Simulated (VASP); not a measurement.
# Gap, carriers and strain in H, part 3 of 8

Aim: the gap of H, the masses at its band edges and their response to strain. The start is a computed cell from the Materials Project.

VASP 6.6.1, plane waves and PAW; the level of theory is named at each step.

So far, least gap on mesh and path (eV): step 3 (bands on a dense mesh) 8.54.

## Step 5: Dielectric tensor, Born charges and zone-centre modes (continued)

Level of this step: PBEsol; plane waves and PAW (H) (VASP).

From OUTCAR (step 5):

```text
   k-points           NKPTS =    349   k-points in BZ     NKDIM =    349   number of bands    NBANDS=      7

   NELECT =       2.0000    total number of electrons

  Total       -0.0973449     -0.0973449     -0.1201292      0.0000000      0.0000000      0.0000000
  in kB       -6.6199831     -6.6199831     -8.1694430      0.0000000      0.0000000      0.0000000
  external PRESSURE =      -7.1364697 kB  Pullay stress =       0.0000000 kB

 POSITION                                       TOTAL-FORCE (eV/Angst)
 -----------------------------------------------------------------------------------
      0.00000      0.00000      3.73670         0.000000      0.000000      0.001923
      0.00000      0.00000      0.38024        -0.000000     -0.000000     -0.001923
 -----------------------------------------------------------------------------------
    total drift:                                0.000000      0.000000     -0.000000

 MACROSCOPIC STATIC DIELECTRIC TENSOR (including local field effects in DFT)
 ------------------------------------------------------
           1.494207     0.000000     0.000000
           0.000000     1.494207    -0.000000
           0.000000     0.000000     1.697678
 ------------------------------------------------------

 PIEZOELECTRIC TENSOR (including local field effects)  for field in x, y, z        (C/m^2)
          XX          YY          ZZ          XY          YZ          ZX
  --------------------------------------------------------------------------------
  x     0.00000     0.00000     0.00000     0.00000     0.00000     0.00000
  y     0.00000     0.00000     0.00000     0.00000     0.00000     0.00000
  z     0.00000     0.00000     0.00000     0.00000     0.00000     0.00000

 BORN EFFECTIVE CHARGES (including local field effects) (in |e|, cummulative output)
 ---------------------------------------------------------------------------------
 ion    1
    1     0.00000     0.00000     0.00000
    2     0.00000     0.00000     0.00000
    3     0.00000     0.00000     0.00000
 ion    2
    1     0.00000     0.00000     0.00000
    2     0.00000     0.00000     0.00000
    3     0.00000     0.00000     0.00000

 Eigenvectors and eigenvalues of the dynamical matrix
 ----------------------------------------------------

   1 f  =  125.737718 THz   790.033382 2PiTHz 4194.158811 cm-1   520.009184 meV
             X         Y         Z           dx          dy          dz
      0.000000  0.000000  3.736705     0.000000    0.000000    0.707107
      0.000000  0.000000  0.380243    -0.000000   -0.000000   -0.707107

   2 f  =    5.427962 THz    34.104891 2PiTHz  181.057322 cm-1    22.448237 meV
             X         Y         Z           dx          dy          dz
      0.000000  0.000000  3.736705     0.707107   -0.000001   -0.000000
      0.000000  0.000000  0.380243    -0.707107    0.000001   -0.000000

   3 f  =    5.427962 THz    34.104891 2PiTHz  181.057322 cm-1    22.448237 meV
             X         Y         Z           dx          dy          dz
      0.000000  0.000000  3.736705     0.000001    0.707107    0.000000
      0.000000  0.000000  0.380243    -0.000001   -0.707107    0.000000

   4 f  =    0.000001 THz     0.000009 2PiTHz    0.000050 cm-1     0.000006 meV
             X         Y         Z           dx          dy          dz
      0.000000  0.000000  3.736705    -0.000131   -0.117814    0.697223
      0.000000  0.000000  0.380243    -0.000131   -0.117814    0.697223

   5 f/i=    0.000000 THz     0.000001 2PiTHz    0.000003 cm-1     0.000000 meV
             X         Y         Z           dx          dy          dz
      0.000000  0.000000  3.736705    -0.707094   -0.004100   -0.000826
      0.000000  0.000000  0.380243    -0.707094   -0.004100   -0.000826

   6 f/i=    0.000001 THz     0.000004 2PiTHz    0.000022 cm-1     0.000003 meV
             X         Y         Z           dx          dy          dz
      0.000000  0.000000  3.736705     0.004180   -0.697211   -0.117812
      0.000000  0.000000  0.380243     0.004180   -0.697211   -0.117812

 MACROSCOPIC STATIC DIELECTRIC TENSOR IONIC CONTRIBUTION
 ------------------------------------------------------
           0.000000     0.000000     0.000000
           0.000000     0.000000     0.000000
           0.000000     0.000000     0.000000
 ------------------------------------------------------

 ELASTIC MODULI CONTR FROM IONIC RELAXATION (kBar)
 Direction    XX          YY          ZZ          XY          YZ          ZX
 --------------------------------------------------------------------------------
 XX          -0.0010     -0.0010      1.1068      0.0000     -0.0000      0.0000
 YY          -0.0010     -0.0010      1.1068      0.0000     -0.0000      0.0000
 ZZ           1.1068      1.1068  -1268.9274      0.0000      0.0000     -0.0000
 XY           0.0000      0.0000      0.0000      0.0000      0.0000      0.0000
 YZ          -0.0000     -0.0000      0.0000      0.0000     -8.9919     -0.0000
 ZX           0.0000      0.0000     -0.0000      0.0000     -0.0000     -9.1745
 --------------------------------------------------------------------------------

 PIEZOELECTRIC TENSOR IONIC CONTR  for field in x, y, z        (C/m^2)
          XX          YY          ZZ          XY          YZ          ZX
  --------------------------------------------------------------------------------
  x     0.00000     0.00000     0.00000     0.00000     0.00000     0.00000
  y     0.00000     0.00000     0.00000     0.00000     0.00000     0.00000
  z     0.00000     0.00000     0.00000     0.00000     0.00000     0.00000

[... 8 parts as in an earlier step ...]

[... 2 further parts left out ...]
```

Energies printed during the response cycles are not total energies of the cell.

Numbers from this step:

```yaml
irreducible_k_points: 349
pressure_of_the_cell: -0.7136 GPa
largest_force_of_the_cell: 0.001923 eV/Å
```

Electronic dielectric tensor with local fields:

```
1.49 0.00 0.00
0.00 1.49 0.00
0.00 0.00 1.70
```

The ionic part of the static dielectric tensor vanishes.

The Born effective charge vanishes on all sites.

No line of the infrared spectrum has any intensity.

Transverse limit, no LO-TO splitting. Modes at Γ:

| mode | frequency (cm⁻¹) | symmetry | IR |
| --- | --- | --- | --- |
| 1 | 0.0 | acoustic | 0 |
| 2 | 0.0 | acoustic | 0 |
| 3 | 0.0 | acoustic | 0 |
| 4 | 181.1 | Eg | 0 |
| 5 | 181.1 | Eg | 0 |
| 6 | 4194.2 | A1g | 0 |

Displacements in mode 4 (181.1 cm⁻¹), the largest set to 1:
```
H1   0.00  1.00  0.00
H2   0.00 -1.00  0.00
```

Displacements in mode 6 (4194.2 cm⁻¹), the largest set to 1:
```
H1   0.00  0.00  1.00
H2   0.00  0.00 -1.00
```

## Step 6: Bands on the mesh of the strain series

The unstrained gap is taken on the mesh of the strained cells, so that mesh errors cancel.

INCAR reads:

```
SYSTEM = H
PREC = Accurate
ENCUT = 400
EDIFF = 1E-06
NELM = 100
ISMEAR = 0
SIGMA = 0.02
LREAL = .FALSE.
ALGO = Normal
GGA = PS
NBANDS = 13
LORBIT = 11
LWAVE = .FALSE.
LCHARG = .FALSE.
KPAR = 4
ISIF = 2
```

POSCAR reads:

```
H
1.0
   -1.6915340000      1.6915340000      2.0584740000
    1.6915340000     -1.6915340000      2.0584740000
    1.6915340000      1.6915340000     -2.0584740000
H
2
Direct
    0.9076395688      0.9076395688      0.0000000000
    0.0923604312      0.0923604312      0.0000000000
```

KPOINTS reads:

```
Automatic mesh
0
Gamma
12 12 12
0 0 0
```

KPOINTS_OPT reads:

```
Line mode
16
Line-mode
Reciprocal
  0.00000000   0.00000000   0.00000000 GAMMA
  0.00000000   0.00000000   0.50000000 X

  0.00000000   0.00000000   0.50000000 X
 -0.33762974   0.33762974   0.50000000 Y

 -0.33762974   0.33762974   0.50000000 Y
 -0.41881487   0.41881487   0.41881487 S

 -0.41881487   0.41881487   0.41881487 S
  0.00000000   0.00000000   0.00000000 GAMMA

  0.00000000   0.00000000   0.00000000 GAMMA
  0.50000000   0.50000000  -0.50000000 Z

  0.50000000   0.50000000  -0.50000000 Z
  0.41881487   0.58118513  -0.41881487 S1

  0.41881487   0.58118513  -0.41881487 S1
  0.00000000   0.50000000   0.00000000 N

  0.00000000   0.50000000   0.00000000 N
  0.25000000   0.25000000   0.25000000 P

  0.25000000   0.25000000   0.25000000 P
  0.50000000   0.50000000  -0.33762974 Y1

  0.50000000   0.50000000  -0.33762974 Y1
  0.50000000   0.50000000  -0.50000000 Z

  0.00000000   0.00000000   0.50000000 X
  0.25000000   0.25000000   0.25000000 P
```

The projector-augmented-wave data sets are H (PBE family, release 64).

Command:

```
$ mpirun -np 4 vasp_std
```

The program printed:

```text
[... set-up lines as in an earlier step ...]
 entering main loop
       N       E                     dE             d eps       ncg     rms          rms(c)
DAV:   1    -0.582275636154E+01   -0.58228E+01   -0.35851E+02  4259   0.783E+01
DAV:   2    -0.699196963874E+01   -0.11692E+01   -0.11620E+01  5366   0.155E+01
DAV:   3    -0.700033137544E+01   -0.83617E-02   -0.83595E-02  5156   0.919E-01
DAV:   4    -0.700033768622E+01   -0.63108E-05   -0.63107E-05  4848   0.307E-02
DAV:   5    -0.700033769413E+01   -0.79089E-08   -0.79093E-08  5119   0.104E-03    0.414E+00
DAV:   6    -0.666201251847E+01    0.33833E+00   -0.16849E-01  4568   0.804E-01    0.226E+00
DAV:   7    -0.651238186038E+01    0.14963E+00   -0.30842E-01  4678   0.117E+00    0.236E-01
DAV:   8    -0.651671136075E+01   -0.43295E-02   -0.54952E-03  4668   0.154E-01    0.972E-02
DAV:   9    -0.651651355017E+01    0.19781E-03   -0.52823E-04  5293   0.596E-02    0.120E-02
DAV:  10    -0.651652642826E+01   -0.12878E-04   -0.12436E-05  4753   0.126E-02    0.324E-03
DAV:  11    -0.651652888320E+01   -0.24549E-05   -0.24339E-06  5043   0.439E-03    0.440E-04
DAV:  12    -0.651652902100E+01   -0.13780E-06   -0.45114E-08  4978   0.759E-04
   1 F= -.65165290E+01 E0= -.65165290E+01  d E =-.742330E-51
 Start KPOINTS_OPT (optional k-point list driver)
k-point batch [1-163\176]
       N       E                     dE             ncg
DAV:   1    -0.256982571384E+04   -0.14172E+05     4259
DAV:   2    -0.277257031899E+04   -0.20274E+03     5500
DAV:   3    -0.277420454834E+04   -0.16342E+01     5252
DAV:   4    -0.277420546241E+04   -0.91407E-03     4911
DAV:   5    -0.277420546324E+04   -0.82897E-06     5202
k-point batch [164-176\176]
       N       E                     dE             ncg
DAV:   1     0.106385141535E+05   -0.12169E+04      338
DAV:   2     0.106259569012E+05   -0.12557E+02      424
DAV:   3     0.106258749890E+05   -0.81912E-01      453
DAV:   4     0.106258749357E+05   -0.53331E-04      378
DAV:   5     0.106258749356E+05   -0.66799E-07      428
```

It took 4.4 s on 4 MPI ranks of Intel Xeon 6975P-C (Granite Rapids), shared host; peak memory 0.62 GiB; 15 s of CPU time.

From OUTCAR (step 6):

```text
   k-points           NKPTS =    163   k-points in BZ     NKDIM =    163   number of bands    NBANDS=     13

   NELECT =       2.0000    total number of electrons

 E-fermi :  -7.6566

 k-point     2 :       0.0833    0.0000   -0.0000
  band No.  band energies     occupation
      1     -10.2682      2.00000
      2       5.1515      0.00000
      3       9.0132      0.00000
      4      14.4608      0.00000
      5      14.7602      0.00000
      6      17.4501      0.00000
    ...

  Total       -0.0973855     -0.0973855     -0.1200627      0.0000000      0.0000000      0.0000000
  in kB       -6.6227483     -6.6227483     -8.1649217      0.0000000      0.0000000      0.0000000
  external PRESSURE =      -7.1368061 kB  Pullay stress =       0.0000000 kB

 POSITION                                       TOTAL-FORCE (eV/Angst)
 -----------------------------------------------------------------------------------
      0.00000      0.00000      3.73670         0.000000      0.000000      0.001956
      0.00000      0.00000      0.38024        -0.000000     -0.000000     -0.001956
 -----------------------------------------------------------------------------------
    total drift:                                0.000000      0.000000     -0.000000

  FREE ENERGIE OF THE ION-ELECTRON SYSTEM (eV)
  ---------------------------------------------------
  free  energy   TOTEN  =        -6.5165290210 eV

  energy  without entropy=       -6.5165290210  energy(sigma->0) =       -6.51652902

[... 10 parts as in an earlier step ...]

[... 6 further parts left out ...]
```

Numbers from this step:

* SCF cycles: 12
* bands: 13
* irreducible k-points: 163
* Fermi energy: -7.657 eV
* pressure: -0.7137 GPa

The electronic bands at the labelled points (eV, zero at the valence-band top; v1 is the highest filled band, c1 the lowest empty one):

| point | v1 | c1 | c2 | c3 |
| --- | --- | --- | --- | --- |
| Γ | -2.49 | 13.45 | 16.68 | 23.23 |
| 0.47 of the way | -1.76 | 11.94 | 15.00 | 20.11 |
| X | -0.63 | 10.33 | 13.66 | 15.94 |
| 0.53 of the way | -0.45 | 11.16 | 11.96 | 14.21 |
| Y | -0.15 | 10.35 | 13.23 | 13.80 |
| 0.53 of the way | -0.10 | 10.11 | 13.30 | 14.85 |
| S | -0.08 | 10.05 | 13.24 | 16.14 |
| 0.47 of the way | -1.26 | 11.38 | 13.06 | 19.55 |
| Γ | -2.49 | 13.45 | 16.68 | 23.23 |
| 0.53 of the way | -1.20 | 9.87 | 17.67 | 17.67 |
| Z | 0.00 | 9.75 | 15.17 | 15.81 |
| 0.53 of the way | -0.02 | 9.83 | 14.29 | 15.90 |
| S1 | -0.08 | 10.05 | 13.24 | 16.14 |
| 0.47 of the way | -0.51 | 9.38 | 13.76 | 17.54 |
| N | -0.85 | 8.54 | 16.67 | 18.41 |
| 0.47 of the way | -0.70 | 9.19 | 14.18 | 15.75 |
| P | -0.50 | 10.93 | 12.53 | 12.53 |
| 0.47 of the way | -0.51 | 10.41 | 11.59 | 17.31 |
| Y1 | -0.15 | 10.35 | 13.23 | 13.80 |
| 0.53 of the way | -0.03 | 9.88 | 14.40 | 14.81 |
| Z | 0.00 | 9.75 | 15.17 | 15.81 |
| jump to X | -0.63 | 10.33 | 13.66 | 15.94 |
| 0.47 of the way | -0.57 | 10.81 | 11.98 | 15.48 |
| P | -0.50 | 10.93 | 12.53 | 12.53 |

The electronic bands as a text plot (rows in eV, shown from -2.5 to 12.5 only; labels by their first letter):

```
   12.2 |   +     + +    ++ +                       +         + +
   11.6 |    +     +    +  +     +                   ++++      +
   11.0 |     +   + +   +++                        ++         + +
   10.3 |      +++   +++          ++     ++       +  ++++++  +
    9.7 |                           +++++  +               ++
    9.1 |                                   +   ++
    8.5 |                                    +++
    7.8 |
    7.2 |
    6.6 |
    6.0 |
    5.3 |
    4.7 |
    4.1 |
    3.5 |
    2.8 |
    2.2 |
    1.6 |
    0.9 |
    0.3 |
   -0.3 |        ********            ********     *********** ***
   -0.9 |     ***        **         *        *****           *
   -1.6 |   **             *      **
   -2.2 |***                ******
         Γ      X    YS        Γ       Z S    N    P      YZ|X  P
```

On this path the gap is indirect, 8.54 eV, with the valence top at Z and the conduction bottom at N. The least direct gap is 9.39 eV.

## Step 7: Strained cell, atoms relaxed, strain hydrostatic -0.5 %

Strain can move atoms inside the cell where symmetry leaves them free, so a relaxation comes before the gap is read.

INCAR: that of step 6 with these lines changed.

```diff
@@ -10,3 +10,3 @@
 GGA = PS
-NBANDS = 13
+NBANDS = 7
 LORBIT = 11
@@ -15,2 +15,5 @@
 KPAR = 4
+IBRION = 2
+NSW = 30
 ISIF = 2
+EDIFFG = -0.003
```

POSCAR reads:

```
H
1.0
   -1.6830763300      1.6830763300      2.0481816300
    1.6830763300     -1.6830763300      2.0481816300
    1.6830763300      1.6830763300     -2.0481816300
H
2
Direct
    0.9076395688      0.9076395688      0.0000000000
    0.0923604312      0.0923604312      0.0000000000
```

KPOINTS is that of step 6.

Command:

```
$ mpirun -np 4 vasp_std
```

The program printed:

```text
[... set-up lines as in an earlier step ...]
 entering main loop
       N       E                     dE             d eps       ncg     rms          rms(c)
DAV:   1    -0.671776608664E+01   -0.67178E+01   -0.39494E+02  2324   0.147E+02
DAV:   2    -0.700389454037E+01   -0.28613E+00   -0.28613E+00  3080   0.106E+01
DAV:   3    -0.700419315978E+01   -0.29862E-03   -0.29862E-03  2513   0.331E-01
DAV:   4    -0.700419357375E+01   -0.41398E-06   -0.41398E-06  3290   0.124E-02
DAV:   5    -0.700419357403E+01   -0.27458E-09   -0.27458E-09  2513   0.204E-04    0.417E+00
DAV:   6    -0.666262369769E+01    0.34157E+00   -0.18960E-01  2380   0.150E+00    0.227E+00
DAV:   7    -0.651187416305E+01    0.15075E+00   -0.35259E-01  2401   0.220E+00    0.242E-01
DAV:   8    -0.651623314941E+01   -0.43590E-02   -0.63205E-03  2534   0.312E-01    0.107E-01
DAV:   9    -0.651596338796E+01    0.26976E-03   -0.70966E-04  2870   0.113E-01    0.130E-02
DAV:  10    -0.651597538739E+01   -0.11999E-04   -0.11826E-05  2639   0.199E-02    0.283E-03
DAV:  11    -0.651597774182E+01   -0.23544E-05   -0.25806E-06  2639   0.793E-03    0.285E-04
DAV:  12    -0.651597785839E+01   -0.11656E-06   -0.43560E-08  2625   0.127E-03
   1 F= -.65159779E+01 E0= -.65159779E+01  d E =-.651598E+01
 curvature:   0.00 expect dE= 0.000E+00 dE for cont linesearch  0.000E+00
 trial: gam= 0.00000 g(F)=  0.147E-02 g(S)=  0.000E+00 ort = 0.000E+00 (trialstep = 0.100E+01)
 search vector abs. value=  0.147E-02
 bond charge predicted
       N       E                     dE             d eps       ncg     rms          rms(c)
DAV:   1    -0.651532800608E+01    0.64974E-03   -0.40733E-02  2303   0.108E+00    0.934E-02
DAV:   2    -0.651521036791E+01    0.11764E-03   -0.24309E-04  2450   0.812E-02    0.542E-02
DAV:   3    -0.651515671430E+01    0.53654E-04   -0.16966E-04  2401   0.445E-02    0.423E-03
DAV:   4    -0.651515660319E+01    0.11111E-06   -0.23560E-06  2471   0.817E-03
   2 F= -.65151566E+01 E0= -.65151566E+01  d E =0.821255E-03
 trial-energy change:    0.000821  1 .order    0.000793   -0.001470    0.003056
 step:   0.3167(harm=  0.3248)  dis= 0.00189  next Energy=    -6.516210 (dE=-0.232E-03)
 bond charge predicted
       N       E                     dE             d eps       ncg     rms          rms(c)
DAV:   1    -0.651628794617E+01   -0.11312E-02   -0.18916E-02  2303   0.730E-01    0.635E-02
DAV:   2    -0.651623510645E+01    0.52840E-04   -0.11963E-04  2450   0.574E-02    0.371E-02
DAV:   3    -0.651620947804E+01    0.25628E-04   -0.80339E-05  2401   0.307E-02    0.310E-03
DAV:   4    -0.651620955735E+01   -0.79303E-07   -0.11721E-06  2380   0.561E-03
   3 F= -.65162096E+01 E0= -.65162096E+01  d E =-.231699E-03
 curvature:  -0.16 expect dE=-0.354E-09 dE for cont linesearch -0.354E-09
 trial: gam=-0.00122 g(F)=  0.218E-08 g(S)=  0.000E+00 ort = 0.179E-05 (trialstep = 0.863E+00)
 search vector abs. value=  0.100E-09
 reached required accuracy - stopping structural energy minimisation
```

Wall time 3 s (4 MPI ranks); peak memory 0.47 GiB.

From OUTCAR (step 7):

```text
   ENCUT  =  400.0 eV  29.40 Ry    5.42 a.u.   5.12  5.12  5.12*2*pi/ulx,y,z

   NELECT =       2.0000    total number of electrons

 E-fermi :  -7.7167

 k-point     1 :       0.0000    0.0000    0.0000
  band No.  band energies     occupation
      1     -10.3774      2.00000
      2       5.7152      0.00000
      3       8.9321      0.00000
      4      15.5495      0.00000
      5      15.5495      0.00000
      6      17.5584      0.00000
    ...

  Total       -0.0955495     -0.0955495     -0.1160417      0.0000000      0.0000000      0.0000000
  in kB       -6.5963390     -6.5963390     -8.0110315      0.0000000      0.0000000      0.0000000
  external PRESSURE =      -7.0679032 kB  Pullay stress =       0.0000000 kB

 POSITION                                       TOTAL-FORCE (eV/Angst)
 -----------------------------------------------------------------------------------
      0.00000      0.00000      3.71614        -0.000000     -0.000000     -0.000150
      0.00000      0.00000      0.38023         0.000000      0.000000      0.000150
 -----------------------------------------------------------------------------------
    total drift:                                0.000000      0.000000      0.000000

  FREE ENERGIE OF THE ION-ELECTRON SYSTEM (eV)
  ---------------------------------------------------
  free  energy   TOTEN  =        -6.5162095573 eV

  energy  without entropy=       -6.5162095573  energy(sigma->0) =       -6.51620956

[... 4 parts as in an earlier step ...]

[... 13 further parts left out ...]
```

CONTCAR:

```
H
   1.00000000000000
    -1.6830763300000000    1.6830763300000000    2.0481816300000002
     1.6830763300000000   -1.6830763300000000    2.0481816300000002
     1.6830763300000000    1.6830763300000000   -2.0481816300000002
  H
     2
Direct
     0.9071792242185288    0.9071792242185288    0.0000000000000000
     0.0928207757814712    0.0928207757814712    0.0000000000000000
```

Hardly anything moved in the relaxation; the energy changed by under 0.2 meV an atom.

Numbers from this step:

```yaml
scf_cycles: 20
bands: 7
free_energy_toten: -6.516 eV
fermi_energy: -7.717 eV
pressure: -0.7068 GPa
gap_on_the_k_mesh: 8.503 eV
least_direct_gap_on_the_k_mesh: 9.376 eV
```

[end of part 3 of 8]

[Lines on the potential files, build, host, timing and source positions are cut from VASP's logs without a mark.]

[Logs are printed without paths, hosts, clocks, repeated set-up lines and the standing remarks that a program may print on its own settings, such as how far it seeks lower states.]

[Hosts, paths, dates, database ids (printed as entryN), source tags and the programs' standing remarks are cut or masked in the printed files.]

[In band tables of VASP the shares of atoms and orbitals are scaled to a sum of 1 inside the atoms' spheres.]
